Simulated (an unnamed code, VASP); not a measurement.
# AlAs: VASP beside the unnamed code, part 2 of 3

Wanted: the spread between two codes on one cell, functional and k mesh.

VASP 6.6.1 and the unnamed code.

So far: Set-up; the unnamed code: zone-centre phonons, LDA.

**3. VASP: zone-centre phonons, LDA**

Level of this step: LDA; plane waves and PAW (As, Al) (VASP).

The same cell, functional (in two slightly different forms) and mesh now go to VASP, with its own data sets and cutoff.

Lines of VASP's logs that name or quote its potential files are left out.

INCAR

```
SYSTEM = AlAs
PREC = Accurate
ENCUT = 450
EDIFF = 1E-08
NELM = 100
ISMEAR = 0
SIGMA = 0.03
LREAL = .FALSE.
ALGO = Normal
GGA = CA
NBANDS = 10
LORBIT = 11
LWAVE = .FALSE.
LCHARG = .FALSE.
KPAR = 2
IBRION = 8
LEPSILON = .TRUE.
ISIF = 2
```

POSCAR

```
AlAs
1.0
    0.0000000000      2.8188019897      2.8188019897
    2.8188019897      0.0000000000      2.8188019897
    2.8188019897      2.8188019897      0.0000000000
As Al
1 1
Direct
    0.7500000000      0.7500000000      0.7500000000
    0.0000000000      0.0000000000      0.0000000000
```

KPOINTS

```
Automatic mesh
0
Gamma
10 10 10
0 0 0
```

PAW data sets: As and Al (LDA family, release 64).

Started as:

```
> mpirun -np 2 vasp_std
```

Numbers of over 12 decimals in the logs are rounded to 6 here.

Log:

```text
[banner, memory and clock lines left out]
running    2 mpi-ranks, on    1 nodes
 distrk:  each k-point on    1 cores,    2 groups
 distr:  one band on    1 cores,    1 groups

 POSCAR found type information on POSCAR AsAl
 POSCAR found :  2 types and       2 ions
 LDA part: xc-table for (Slater(with rela. corr.)+CA(PZ))
 , standard interpolation
 POSCAR, INCAR and KPOINTS ok, starting setup
 FFT: planning ... GRIDC
 FFT: planning ... GRID_SOFT
 FFT: planning ... GRID
 WAVECAR not read
 entering main loop
       N       E                     dE             d eps       ncg     rms          rms(c)
DAV:   1     0.108436817935E+02    0.10844E+02   -0.28427E+03   964   0.530E+02
DAV:   2    -0.100308625911E+02   -0.20875E+02   -0.20063E+02  1194   0.878E+01
DAV:   3    -0.108302326997E+02   -0.79937E+00   -0.79862E+00  1202   0.176E+01
DAV:   4    -0.108352997596E+02   -0.50671E-02   -0.50667E-02  1118   0.165E+00
DAV:   5    -0.108353549124E+02   -0.55153E-04   -0.55152E-04  1146   0.162E-01    0.340E+00
DAV:   6    -0.105768774231E+02    0.25848E+00   -0.42699E-01  1006   0.253E+00    0.192E+00
DAV:   7    -0.105192765816E+02    0.57601E-01   -0.19284E-01  1128   0.180E+00    0.666E-01
DAV:   8    -0.105157133846E+02    0.35632E-02   -0.13598E-02  1000   0.572E-01    0.913E-02
DAV:   9    -0.105156747159E+02    0.38669E-04   -0.74836E-04  1052   0.149E-01    0.418E-02
DAV:  10    -0.105156863310E+02   -0.11615E-04   -0.35916E-05  1050   0.326E-02    0.108E-02
DAV:  11    -0.105156875605E+02   -0.12296E-05   -0.25283E-06  1134   0.946E-03    0.620E-03
DAV:  12    -0.105156872160E+02    0.34449E-06   -0.15298E-06  1022   0.503E-03    0.129E-03
DAV:  13    -0.105156872194E+02   -0.33746E-08   -0.41375E-08  1098   0.136E-03
   1 F= -.10515687E+02 E0= -.10515687E+02  d E =-.522969E-15
 Linear response reoptimize wavefunctions to high precision
DAV:   1    -0.105156872177E+02    0.16589E-08   -0.50797E-09  1022   0.329E-04
DAV:   2    -0.105156872178E+02   -0.70486E-11   -0.90060E-11   542   0.693E-05
 Linear response G [H, r] |phi>, progress :
  Direction:   1
       N       E                     dE             d eps       ncg     rms
RMM:   1    -0.460365286257E+02   -0.46037E+02    0.18008E+01  2390   0.445E+01
RMM:   2    -0.361655974915E+02    0.98709E+01   -0.41160E+00  1549   0.115E+01
RMM:   3    -0.361336153606E+02    0.31982E-01   -0.10297E-01  1566   0.155E+00
RMM:   4    -0.361308019314E+02    0.28134E-02   -0.66928E-03  1662   0.237E-01
RMM:   5    -0.361303095636E+02    0.49237E-03   -0.48471E-04  1651   0.401E-02
RMM:   6    -0.361302707427E+02    0.38821E-04   -0.54462E-05  1712   0.785E-03
RMM:   7    -0.361302661815E+02    0.45612E-05   -0.10212E-05  1700   0.172E-03
RMM:   8    -0.361302655632E+02    0.61825E-06   -0.14637E-05  1691   0.564E-04
RMM:   9    -0.361302650086E+02    0.55462E-06    0.10911E-05  1390   0.327E-04
RMM:  10    -0.361302649019E+02    0.10671E-06    0.11005E-05  1121   0.288E-04
RMM:  11    -0.361302648234E+02    0.78501E-07   -0.21850E-06   989   0.287E-04
RMM:  12    -0.361302645544E+02    0.26903E-06    0.14865E-05   884   0.288E-04
RMM:  13    -0.361302640837E+02    0.47064E-06    0.33217E-06   746   0.285E-04
 Linear response G [H, r] |phi>, progress :
  Direction:   2
       N       E                     dE             d eps       ncg     rms
RMM:   1    -0.471873447372E+02   -0.47187E+02   -0.25551E+01  2375   0.431E+01
RMM:   2    -0.378087421981E+02    0.93786E+01   -0.33554E+00  1540   0.108E+01
RMM:   3    -0.377891636877E+02    0.19579E-01   -0.86223E-02  1571   0.142E+00
RMM:   4    -0.377863370978E+02    0.28266E-02   -0.64671E-03  1661   0.219E-01
RMM:   5    -0.377858457945E+02    0.49130E-03   -0.47577E-04  1648   0.376E-02
RMM:   6    -0.377858070327E+02    0.38762E-04   -0.51120E-05  1707   0.743E-03
RMM:   7    -0.377858025809E+02    0.44518E-05   -0.40697E-06  1699   0.172E-03
RMM:   8    -0.377858022900E+02    0.29093E-06    0.77563E-06  1688   0.641E-04
RMM:   9    -0.377858024920E+02   -0.20203E-06    0.63493E-06  1352   0.422E-04
RMM:  10    -0.377858022942E+02    0.19786E-06    0.16224E-05  1068   0.388E-04
RMM:  11    -0.377858024213E+02   -0.12715E-06    0.91830E-06   952   0.386E-04
RMM:  12    -0.377858022358E+02    0.18548E-06    0.55287E-06   846   0.385E-04
 Linear response G [H, r] |phi>, progress :
  Direction:   3
       N       E                     dE             d eps       ncg     rms
RMM:   1    -0.250453450534E+02   -0.25045E+02    0.19178E+02  2254   0.419E+01
RMM:   2    -0.228813256329E+02    0.21640E+01   -0.28655E+00  1531   0.994E+00
RMM:   3    -0.228874118864E+02   -0.60863E-02   -0.63402E-02  1542   0.139E+00
RMM:   4    -0.228877249371E+02   -0.31305E-03   -0.11183E-03  1631   0.217E-01
RMM:   5    -0.228877426382E+02   -0.17701E-04   -0.34389E-05  1647   0.368E-02
RMM:   6    -0.228877432300E+02   -0.59188E-06    0.16096E-06  1703   0.751E-03
RMM:   7    -0.228877432663E+02   -0.36247E-07    0.30144E-06  1676   0.170E-03
RMM:   8    -0.228877432770E+02   -0.10745E-07    0.26389E-06  1627   0.598E-04
RMM:   9    -0.228877433112E+02   -0.34123E-07    0.21275E-06  1346   0.359E-04
RMM:  10    -0.228877433081E+02    0.30895E-08    0.20885E-06  1159   0.318E-04
RMM:  11    -0.228877431072E+02    0.20085E-06    0.48694E-06   939   0.314E-04
RMM:  12    -0.228877432896E+02   -0.18243E-06    0.80520E-06   833   0.313E-04
[...]
RMM:   1    -0.113114765376E+01   -0.11311E+01   -0.48690E+00  7776   0.319E+00
RMM:   2    -0.116028945392E+01   -0.29142E-01   -0.13556E-02  5572   0.588E-01    0.147E+00
RMM:   3    -0.110610691435E+01    0.54183E-01   -0.35929E-02  5563   0.826E-01    0.810E-01
RMM:   4    -0.113626062841E+01   -0.30154E-01   -0.35818E-02  5593   0.864E-01    0.144E-01
RMM:   5    -0.114827338838E+01   -0.12013E-01   -0.10305E-03  5681   0.192E-01    0.187E-02
RMM:   6    -0.114882545661E+01   -0.55207E-03   -0.28829E-05  5838   0.304E-02    0.110E-02
RMM:   7    -0.114918128868E+01   -0.35583E-03   -0.17853E-06  5734   0.849E-03    0.811E-04
RMM:   8    -0.114918106488E+01    0.22380E-06   -0.64280E-08  6103   0.102E-03    0.406E-04
RMM:   9    -0.114918289293E+01   -0.18281E-05   -0.75865E-08  5939   0.323E-04    0.338E-05
RMM:  10    -0.114918385578E+01   -0.96285E-06   -0.14204E-07  4901   0.639E-05    0.121E-05
RMM:  11    -0.114918316739E+01    0.68839E-06    0.40813E-08  3414   0.498E-05    0.249E-06
 change of polarisation eV/A/(eV/A) component  1 :     2.137     0.647     0.361
 dielectric tensor                  component  1 :     9.632     2.616     1.459
 Linear response to external field, progress :
  Direction:   2
       N       E                     dE             d eps       ncg     rms          rms(c)
RMM:   1    -0.113145147322E+01   -0.11315E+01   -0.48720E+00  7776   0.319E+00
RMM:   2    -0.116029095015E+01   -0.28839E-01   -0.13535E-02  5568   0.588E-01    0.147E+00
RMM:   3    -0.110610917001E+01    0.54182E-01   -0.35904E-02  5562   0.825E-01    0.810E-01
RMM:   4    -0.113626446023E+01   -0.30155E-01   -0.35815E-02  5590   0.864E-01    0.144E-01
RMM:   5    -0.114827244438E+01   -0.12008E-01   -0.10319E-03  5678   0.192E-01    0.187E-02
RMM:   6    -0.114882618958E+01   -0.55375E-03   -0.29114E-05  5832   0.305E-02    0.110E-02
RMM:   7    -0.114918117513E+01   -0.35499E-03   -0.18069E-06  5739   0.849E-03    0.809E-04
RMM:   8    -0.114918137028E+01   -0.19515E-06   -0.54808E-08  6114   0.101E-03    0.406E-04
RMM:   9    -0.114918302571E+01   -0.16554E-05    0.75101E-09  5927   0.323E-04    0.344E-05
RMM:  10    -0.114918358231E+01   -0.55660E-06    0.73919E-08  4920   0.640E-05    0.120E-05
RMM:  11    -0.114918306549E+01    0.51682E-06    0.35497E-07  3360   0.498E-05    0.252E-06
 change of polarisation eV/A/(eV/A) component  2 :     0.581     2.137     0.366
 dielectric tensor                  component  2 :     2.346     9.632     1.477
 Linear response to external field, progress :
  Direction:   3
       N       E                     dE             d eps       ncg     rms          rms(c)
RMM:   1    -0.113184165251E+01   -0.11318E+01   -0.48759E+00  7776   0.319E+00
RMM:   2    -0.116028591042E+01   -0.28444E-01   -0.13608E-02  5572   0.588E-01    0.147E+00
RMM:   3    -0.110610733504E+01    0.54179E-01   -0.35934E-02  5562   0.826E-01    0.810E-01
RMM:   4    -0.113626065832E+01   -0.30153E-01   -0.35819E-02  5593   0.864E-01    0.144E-01
RMM:   5    -0.114827351615E+01   -0.12013E-01   -0.10306E-03  5679   0.192E-01    0.187E-02
RMM:   6    -0.114882520496E+01   -0.55169E-03   -0.28853E-05  5833   0.304E-02    0.110E-02
RMM:   7    -0.114918120579E+01   -0.35600E-03   -0.17861E-06  5738   0.849E-03    0.811E-04
RMM:   8    -0.114918141119E+01   -0.20540E-06   -0.63314E-08  6091   0.102E-03    0.406E-04
RMM:   9    -0.114918291024E+01   -0.14990E-05   -0.66695E-08  5932   0.323E-04    0.343E-05
RMM:  10    -0.114918351291E+01   -0.60267E-06    0.86345E-08  4901   0.640E-05    0.121E-05
RMM:  11    -0.114918325575E+01    0.25716E-06    0.88529E-08  3395   0.498E-05    0.253E-06
 change of polarisation eV/A/(eV/A) component  3 :     0.477     0.532     2.137
 dielectric tensor                  component  3 :     1.927     2.147     9.632
 Linear response DOF=           2
 Linear response progress:
  Degree of freedom:   1/  2
       N       E                     dE             d eps       ncg     rms          rms(c)
RMM:   1    -0.459087590842E-01   -0.45909E-01    0.85950E-02  7780   0.118E+00
RMM:   2    -0.461087196356E-01   -0.19996E-03   -0.10322E-03  5450   0.198E-01    0.879E-02
RMM:   3    -0.462413737228E-01   -0.13265E-03   -0.10728E-04  5603   0.438E-02    0.497E-02
RMM:   4    -0.466077458589E-01   -0.36637E-03   -0.87206E-05  5538   0.389E-02    0.635E-03
RMM:   5    -0.465992173660E-01    0.85285E-05   -0.65649E-06  5758   0.766E-03    0.218E-03
RMM:   6    -0.465937611323E-01    0.54562E-05   -0.11235E-07  5949   0.110E-03    0.128E-03
RMM:   7    -0.465907706141E-01    0.29905E-05   -0.79701E-08  5900   0.365E-04    0.182E-04
RMM:   8    -0.465906427331E-01    0.12788E-06   -0.26111E-08  6058   0.882E-05    0.186E-05
RMM:   9    -0.465906664423E-01   -0.23709E-07    0.28840E-08  6054   0.302E-05    0.312E-06
RMM:  10    -0.465906858591E-01   -0.19417E-07    0.41586E-08  6232   0.173E-05    0.216E-06
RMM:  11    -0.465906786626E-01    0.71965E-08    0.39216E-08  5305   0.152E-05    0.473E-07
 first order change of Fermi-energy   0.32954E-01
 force on displaced ion       1 direction 1 :  -9.397  -0.000  -0.000
 Born effective charge ion    1 direction 1 :  -2.146   0.000   0.000
 Linear response progress:
  Degree of freedom:   2/  2
       N       E                     dE             d eps       ncg     rms          rms(c)
RMM:   1    -0.701605445740E-02   -0.70161E-02    0.93538E-04  7931   0.538E-01
RMM:   2    -0.592900010631E-02    0.10871E-02   -0.56200E-04  5328   0.132E-01    0.494E-02
RMM:   3    -0.585916014613E-02    0.69840E-04   -0.34970E-06  5645   0.243E-02    0.300E-02
RMM:   4    -0.582802436838E-02    0.31136E-04   -0.16139E-05  5541   0.203E-02    0.219E-03
RMM:   5    -0.581999007225E-02    0.80343E-05   -0.48592E-07  5800   0.288E-03    0.671E-04
RMM:   6    -0.581731016441E-02    0.26799E-05   -0.18597E-07  5785   0.836E-04    0.225E-04
RMM:   7    -0.581690947309E-02    0.40069E-06   -0.31898E-07  5843   0.220E-04    0.414E-05
RMM:   8    -0.581686763323E-02    0.41840E-07   -0.31613E-08  5929   0.409E-05    0.170E-05
RMM:   9    -0.581688444331E-02   -0.16810E-07   -0.13904E-08  6031   0.202E-05    0.246E-06
RMM:  10    -0.581688172484E-02    0.27185E-08    0.88151E-09  5919   0.104E-05    0.714E-07
 first order change of Fermi-energy  -0.32672E-01
 force on displaced ion       2 direction 1 :  -9.401  -0.000  -0.000
 Born effective charge ion    2 direction 1 :   2.121   0.000   0.000
 Born effective charges drift removed
 Linear response finished
```

OUTCAR, selected parts (step 3):

```text
ion  position               nearest neighbor table
   1  0.750  0.750  0.750-   2 2.44   2 2.44   2 2.44   2 2.44
   2  0.000  0.000  0.000-   1 2.44   1 2.44   1 2.44   1 2.44

  LATTYP: Found a face centered cubic cell.
 ALAT       =     5.6376039794

 Subroutine GETGRP returns: Found 24 space group operations
 (whereof 24 operations were pure point group operations)

The static configuration has the point symmetry T_d .

 Found     47 irreducible k-points:

   k-points           NKPTS =     47   k-points in BZ     NKDIM =     47   number of bands    NBANDS=     10

   dimension x,y,z NGX =    28 NGY =   28 NGZ =   28
   dimension x,y,z NGXF=    56 NGYF=   56 NGZF=   56

   ENCUT  =  450.0 eV  33.07 Ry    5.75 a.u.   6.90  6.90  6.90*2*pi/ulx,y,z

   NELECT =       8.0000    total number of electrons

 k-points in reciprocal lattice and weights: Automatic mesh
   0.00000000  0.00000000  0.00000000       0.001
   0.10000000  0.00000000  0.00000000       0.008
   0.20000000  0.00000000  0.00000000       0.008
   0.30000000  0.00000000  0.00000000       0.008
   0.40000000  0.00000000  0.00000000       0.008
   0.50000000  0.00000000  0.00000000       0.004
   0.10000000  0.10000000  0.00000000       0.006
   0.20000000  0.10000000  0.00000000       0.024
   0.30000000  0.10000000  0.00000000       0.024
[...]
-0.30000000  0.40000000  0.20000000       0.024
  -0.30000000  0.50000000  0.20000000       0.012

 average (electrostatic) potential at core
       1 -52.8951       2 -74.2544

  Total       -0.0008458     -0.0008458     -0.0008458      0.0000000      0.0000000     -0.0000000
  in kB       -0.0302532     -0.0302532     -0.0302532      0.0000000      0.0000000     -0.0000000
  external PRESSURE =      -0.0302532 kB  Pullay stress =       0.0000000 kB

  energy-cutoff  :      450.00
  volume of cell :       44.79
      direct lattice vectors                 reciprocal lattice vectors
     0.000000000  2.818801990  2.818801990    -0.177380320  0.177380320  0.177380320
     2.818801990  0.000000000  2.818801990     0.177380320 -0.177380320  0.177380320
     2.818801990  2.818801990  0.000000000     0.177380320  0.177380320 -0.177380320

 POSITION                                       TOTAL-FORCE (eV/Angst)
 -----------------------------------------------------------------------------------
      4.22820      4.22820      4.22820         0.000000      0.000000      0.000000
      0.00000      0.00000      0.00000        -0.000000     -0.000000     -0.000000
 -----------------------------------------------------------------------------------
    total drift:                               -0.000000     -0.000000     -0.000000

 MACROSCOPIC STATIC DIELECTRIC TENSOR (including local field effects in DFT)
 ------------------------------------------------------
           9.632235     0.000000    -0.000000
           0.000000     9.632235     0.000000
          -0.000000     0.000000     9.632235
 ------------------------------------------------------

 PIEZOELECTRIC TENSOR (including local field effects)  for field in x, y, z        (C/m^2)
          XX          YY          ZZ          XY          YZ          ZX
  --------------------------------------------------------------------------------
  x     0.00000    -0.00000     0.00000     0.00000     0.66217     0.00000
  y    -0.00000     0.00000     0.00000     0.00000     0.00000     0.66217
  z    -0.00000     0.00000     0.00000     0.66217     0.00000     0.00000

 BORN EFFECTIVE CHARGES (including local field effects) (in |e|, cummulative output)
 ---------------------------------------------------------------------------------
 ion    1
    1    -2.13571     0.00000     0.00000
    2     0.00000    -2.13571     0.00000
    3    -0.00000    -0.00000    -2.13571
 ion    2
    1     2.13571     0.00000     0.00000
    2     0.00000     2.13571     0.00000
    3     0.00000     0.00000     2.13571

 Eigenvectors and eigenvalues of the dynamical matrix
 ----------------------------------------------------

   1 f  =   10.761558 THz    67.616865 2PiTHz  358.966946 cm-1    44.506209 meV
             X         Y         Z           dx          dy          dz
      4.228203  4.228203  4.228203     0.514474   -0.000000   -0.000000
      0.000000  0.000000  0.000000    -0.857506   -0.000000    0.000000

   2 f  =   10.761558 THz    67.616865 2PiTHz  358.966946 cm-1    44.506209 meV
             X         Y         Z           dx          dy          dz
      4.228203  4.228203  4.228203     0.000000    0.000000   -0.514474
      0.000000  0.000000  0.000000     0.000000    0.000000    0.857506

   3 f  =   10.761558 THz    67.616865 2PiTHz  358.966946 cm-1    44.506209 meV
             X         Y         Z           dx          dy          dz
      4.228203  4.228203  4.228203     0.000000   -0.514474   -0.000000
      0.000000  0.000000  0.000000     0.000000    0.857506   -0.000000

   4 f/i=    0.001078 THz     0.006775 2PiTHz    0.035966 cm-1     0.004459 meV
             X         Y         Z           dx          dy          dz
      4.228203  4.228203  4.228203    -0.840242    0.030279    0.168504
      0.000000  0.000000  0.000000    -0.504116    0.018166    0.101096

   5 f/i=    0.001078 THz     0.006775 2PiTHz    0.035966 cm-1     0.004459 meV
             X         Y         Z           dx          dy          dz
      4.228203  4.228203  4.228203     0.005526    0.848345   -0.124886
      0.000000  0.000000  0.000000     0.003315    0.508977   -0.074927

   6 f/i=    0.001078 THz     0.006775 2PiTHz    0.035966 cm-1     0.004459 meV
             X         Y         Z           dx          dy          dz
      4.228203  4.228203  4.228203     0.171113    0.121286    0.831461
      0.000000  0.000000  0.000000     0.102662    0.072767    0.498847

 MACROSCOPIC STATIC DIELECTRIC TENSOR IONIC CONTRIBUTION
 ------------------------------------------------------
           1.960405     0.000000     0.000000
           0.000000     1.960405     0.000000
           0.000000     0.000000     1.960405
 ------------------------------------------------------

 ELASTIC MODULI CONTR FROM IONIC RELAXATION (kBar)
 Direction    XX          YY          ZZ          XY          YZ          ZX
 --------------------------------------------------------------------------------
 XX          -0.0000      0.0000      0.0000      0.0000     -0.0000      0.0000
 YY           0.0000     -0.0000      0.0000      0.0000      0.0000     -0.0000
 ZZ           0.0000      0.0000     -0.0000     -0.0000      0.0000      0.0000
 XY           0.0000      0.0000     -0.0000   -237.3559      0.0000      0.0000
 YZ          -0.0000      0.0000      0.0000      0.0000   -237.3559      0.0000
 ZX           0.0000     -0.0000      0.0000      0.0000      0.0000   -237.3559
 --------------------------------------------------------------------------------

 PIEZOELECTRIC TENSOR IONIC CONTR  for field in x, y, z        (C/m^2)
          XX          YY          ZZ          XY          YZ          ZX
  --------------------------------------------------------------------------------
  x    -0.00000     0.00000     0.00000     0.00000    -0.64187     0.00000
  y     0.00000    -0.00000     0.00000     0.00000     0.00000    -0.64187
  z     0.00000     0.00000    -0.00000    -0.64187    -0.00000    -0.00000
```

**4. Comparison**

Known differences besides the PAW data sets themselves: the two LDA forms differ slightly; the data sets hold 18 valence electrons in the unnamed code (default PAW (the set named soft_2) files) and 8 in VASP; the cutoff is 420 eV in the unnamed code and 450 eV in VASP; the unnamed code makes its cores anew for this functional, VASP keeps those of its LDA data sets. Total energies have different zeros and are not compared.

Compared:

```tsv
quantity	unnamed code	VASP	difference
ε∞ xx	9.47	9.63	-1.69 %
ε∞ yy	9.47	9.63	-1.69 %
ε∞ zz	9.47	9.63	-1.69 %
Born charge of As1 (mean of the diagonal) (e)	-2.15	-2.14	-0.02
Born charge of Al2 (mean of the diagonal) (e)	2.15	2.14	+0.02
mode 4 to 6 (cm⁻¹)	356.5	359.0	-0.68 %
```

(Continued in part 3 of 3.)

[Lines on the potential files, build, host, timing and source positions are cut from VASP's logs without a mark.]

[Logs are printed without paths, hosts, clocks, repeated set-up lines and the standing remarks that a program may print on its own settings, such as how far it seeks lower states.]

[Hosts, paths, dates, database ids (printed as entryN), source tags and the programs' standing remarks are cut or masked in the printed files.]
